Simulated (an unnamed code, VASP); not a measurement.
# AlAs: VASP beside the unnamed code, part 3 of 3

One calculation is typed for both programs; each brings its own data sets. How far apart do they land? The cell is taken from a series of runs on this material, whose earlier steps may have relaxed, scaled, displaced or heated it; both programs get it as it stands.

VASP 6.6.1 and the unnamed code.

So far: The structure; the unnamed code: zone-centre phonons, LDA, pair 1; VASP: zone-centre phonons, LDA, pair 1; Differences.

**5. VASP: zone-centre phonons, LDA, pair 2**

Level of this step: LDA; plane waves and PAW (Al, As) (VASP).

Second derivatives magnify differences that forces hide, and they need a tight electronic threshold. The cell compared in this pair holds 46.37 Å³, against 45.48 Å³ for the pair before.

File INCAR:

```
SYSTEM = AlAs
PREC = Accurate
ENCUT = 500
EDIFF = 1E-08
NELM = 120
ISMEAR = 0
SIGMA = 0.01
LREAL = .FALSE.
ALGO = Normal
GGA = CA
NBANDS = 10
LORBIT = 11
LWAVE = .FALSE.
LCHARG = .FALSE.
ISIF = 2
IBRION = 8
LEPSILON = .TRUE.
LASPH = .TRUE.
GGA_COMPAT = .FALSE.
EFERMI = MIDGAP
KPAR = 2
```

File POSCAR:

```
AlAs
1.0
    0.0000000000      2.8514730232      2.8514730232
    2.8514730232      0.0000000000      2.8514730232
    2.8514730232      2.8514730232      0.0000000000
Al As
1 1
Direct
    0.0000000000      0.0000000000      0.0000000000
    0.7500000000      0.7500000000      0.7500000000
```

File KPOINTS:

```
Automatic mesh
0
Gamma
12 12 12
0 0 0
```

Potentials, in the order of the species: Al and As (LDA family, release 64).

Command:

```bash
> mpirun -np 2 vasp_std
```

Numbers of over 12 decimals in the logs are rounded to 6 here.

The log of the run:

```text
[... set-up lines as in an earlier step ...]
 entering main loop
       N       E                     dE             d eps       ncg     rms          rms(c)
DAV:   1     0.129794524364E+02    0.12979E+02   -0.28599E+03  1456   0.578E+02
DAV:   2    -0.988094593663E+01   -0.22860E+02   -0.21958E+02  1960   0.869E+01
DAV:   3    -0.108047516401E+02   -0.92381E+00   -0.92237E+00  1764   0.187E+01
DAV:   4    -0.108114061492E+02   -0.66545E-02   -0.66541E-02  1728   0.190E+00
[...]
DAV:  11    -0.105037867216E+02   -0.11297E-05   -0.25263E-06  1732   0.924E-03    0.528E-03
DAV:  12    -0.105037864303E+02    0.29134E-06   -0.13989E-06  1570   0.481E-03    0.135E-03
DAV:  13    -0.105037864321E+02   -0.17974E-08   -0.38604E-08  1674   0.130E-03
   1 F= -.10503786E+02 E0= -.10503786E+02  d E =0.000000E+00
 Linear response reoptimize wavefunctions to high precision
DAV:   1    -0.105037864299E+02    0.22075E-08   -0.68868E-09  1570   0.368E-04
DAV:   2    -0.105037864299E+02   -0.22112E-10   -0.12381E-10   818   0.817E-05
 Linear response G [H, r] |phi>, progress :
  Direction:   1
[...]
RMM:   9    -0.575397220248E-02   -0.21204E-09    0.16107E-08  9784   0.163E-05    0.250E-06
 first order change of Fermi-energy   0.91263E+00
 force on displaced ion       1 direction 1 :  -8.670   0.000   0.000
 Born effective charge ion    1 direction 1 :   2.151   0.000   0.000
 Linear response progress:
  Degree of freedom:   2/  2
       N       E                     dE             d eps       ncg     rms          rms(c)
RMM:   1    -0.459062166187E-01   -0.45906E-01    0.86340E-02 12858   0.118E+00
RMM:   2    -0.460620313180E-01   -0.15581E-03   -0.10259E-03  8930   0.199E-01    0.856E-02
RMM:   3    -0.461841482811E-01   -0.12212E-03   -0.10378E-04  9213   0.430E-02    0.484E-02
RMM:   4    -0.465291625729E-01   -0.34501E-03   -0.83763E-05  9078   0.376E-02    0.598E-03
[...]
RMM:   9    -0.465106151668E-01   -0.41279E-07   -0.69041E-10  9908   0.257E-05    0.329E-06
RMM:  10    -0.465106301462E-01   -0.14979E-07   -0.33090E-09 10225   0.120E-05    0.190E-06
RMM:  11    -0.465106293295E-01    0.81671E-09   -0.34330E-10  8531   0.987E-06    0.424E-07
 first order change of Fermi-energy  -0.91239E+00
 force on displaced ion       2 direction 1 :  -8.666   0.000   0.000
 Born effective charge ion    2 direction 1 :  -2.159   0.000   0.000
 Born effective charges drift removed
 Linear response finished
```

From OUTCAR (step 5):

```text
  Total       -0.7016449     -0.7016449     -0.7016449      0.0000000      0.0000000      0.0000000
  in kB      -24.2432111    -24.2432111    -24.2432111      0.0000000      0.0000000      0.0000000
  external PRESSURE =     -24.2432111 kB  Pullay stress =       0.0000000 kB

 POSITION                                       TOTAL-FORCE (eV/Angst)
 -----------------------------------------------------------------------------------
      0.00000      0.00000      0.00000         0.000000     -0.000000      0.000000
      4.27721      4.27721      4.27721        -0.000000      0.000000     -0.000000
 -----------------------------------------------------------------------------------
    total drift:                                0.000000      0.000000      0.000000

 MACROSCOPIC STATIC DIELECTRIC TENSOR (including local field effects in DFT)
 ------------------------------------------------------
           9.757601     0.000000    -0.000000
          -0.000000     9.757601     0.000000
           0.000000    -0.000000     9.757601
 ------------------------------------------------------

 MACROSCOPIC STATIC DIELECTRIC TENSOR IONIC CONTRIBUTION
 ------------------------------------------------------
           2.094872     0.000000    -0.000000
           0.000000     2.094872     0.000000
          -0.000000     0.000000     2.094872
 ------------------------------------------------------

[... 1 part as in an earlier step ...]

[... 1 further part left out ...]
```

**6. The unnamed code: zone-centre phonons, LDA, pair 2**

The same cell, functional (in two slightly different forms) and mesh now go to the unnamed code, which takes its cutoff from its data sets.

The cell is taken from a series of runs on this material, whose earlier steps may have relaxed, scaled, displaced or heated it; both programs get it as it stands.

File input.yaml:

```yaml
crystal:
  lattice:
    - [0.0, 2.8514730232, 2.8514730232]
    - [2.8514730232, 0.0, 2.8514730232]
    - [2.8514730232, 2.8514730232, 0.0]
  atoms:
    - { symbol: Al, position: [0.0, 0.0, 0.0] }
    - { symbol: As, position: [0.75, 0.75, 0.75] }
kpoints:
  mp_grid: { grid: [12, 12, 12] }
hamiltonian:
  xc: lda
  pseudopotentials: { kind: paw, paw: { folder: soft_1 }, xc_functional: pbe }
scf:
  occupations: { method: fixed }
output:
  eigenvalues: true
phonons:
  method: dfpt
  dielectric: true
  rigid_motions: translations
```

Command:

```bash
> dft run input.yaml --threads 4 --pin off --max-ram 10240MiB --backend cpu --events-out ev --progress --plain --runs-dir out
```

The log of the run:

```text
[...]
Crystal: 2 atoms, lattice volume = 46.370 Å³
Basis set: ecut = 420 eV, 893 PW (Γ), exchange–correlation on 54×54×54 points (8 copies of the dense FFT grid, shifted against one another)
Bands: 13, of which v1, the nominal top of the filled ones, is band 9 counted from 1 (8 counted from 0)
Symmetry: 24 space group operations
k-points: 280 of 1728 (irreducible under 4 space group operations, time reversal used)
[...]
optical modes at Γ + LO–TO along q̂ = [1.0000, 0.0000, 0.0000]:
      ω (cm⁻¹)  modes    IR ((D/Å)²/amu)
[...]
optical modes at Γ + LO–TO along q̂ = [0.0000, 1.0000, 0.0000]:
      ω (cm⁻¹)  modes    IR ((D/Å)²/amu)
        342.32      2            11.0275
        378.60      1             5.5138
  optical modes at Γ + LO–TO along q̂ = [0.0000, 0.0000, 1.0000]:
      ω (cm⁻¹)  modes    IR ((D/Å)²/amu)
        342.32      2            11.0275
        378.60      1             5.5138
[key lines of the parts left out:]
SCF converged after 8 iterations
Free energy (F): -5287.480245 eV
Fermi energy:    5.628010 eV
```

The job ended after 29 s (4 threads of AMD EPYC 7B13 (Zen 3), shared host; peak memory 0.91 GiB).

**7. Side by side**

What differs besides the data sets and the points named for the pairs above, as far as they apply: the data sets hold 18 valence electrons in the unnamed code (on its PAW soft_1 files) and 8 in VASP. Total energies have different zeros and are not compared.

The two programs side by side:

```csv
quantity,unnamed code,VASP,difference
ε∞ xx,9.70,9.76,-0.63 %
ε∞ yy,9.70,9.76,-0.63 %
ε∞ zz,9.70,9.76,-0.63 %
Born charge of Al1 (mean of the diagonal) (e),2.18,2.16,+0.02
Born charge of As2 (mean of the diagonal) (e),-2.18,-2.16,-0.02
optical mode 1 to 3 (cm⁻¹),342.3,344.7,-0.70 %
```

Modes are paired by rising frequency, not by their patterns, so a pair may set unlike modes beside each other; they are those without the splitting of longitudinal modes.

**8. What came out**

| Item | Value |
| --- | --- |
| r.m.s. difference of the optical zone-centre modes, each program's sorted by frequency (zone-centre phonons, LDA, pair 1) | 2.5 cm⁻¹ |
| difference in optical mode 1 to 3 (zone-centre phonons, LDA, pair 1) | -0.7 % |
| r.m.s. difference of the optical zone-centre modes, each program's sorted by frequency (zone-centre phonons, LDA, pair 2) | 2.4 cm⁻¹ |
| difference in optical mode 1 to 3 (zone-centre phonons, LDA, pair 2) | -0.7 % |

What this shows: The r.m.s. difference of the optical zone-centre modes, each program's sorted by frequency is 2.5 cm⁻¹ (zone-centre phonons, LDA, pair 1). The data sets hold unlike numbers of valence electrons (18 in the unnamed code and 8 in VASP), so part of the differences may come from the potentials. Among the rows given in per cent, the largest difference of the zone-centre phonons, LDA, pair 1 pair is in optical mode 1 to 3, -0.7 %. Among the rows given in per cent, the largest difference of the zone-centre phonons, LDA, pair 2 pair is in optical mode 1 to 3, -0.7 %. Such differences can come from data sets, numerical settings and the points named under the comparisons, not from the functional's error against experiment.

[Lines on the potential files, build, host, timing and source positions are cut from VASP's logs without a mark.]

[Logs are printed without paths, hosts, clocks, repeated set-up lines and the standing remarks that a program may print on its own settings, such as how far it seeks lower states.]

[Hosts, paths, dates, database ids (printed as entryN), source tags and the programs' standing remarks are cut or masked in the printed files.]

[VASP runs that did not converge can be left out without a line of their own.]
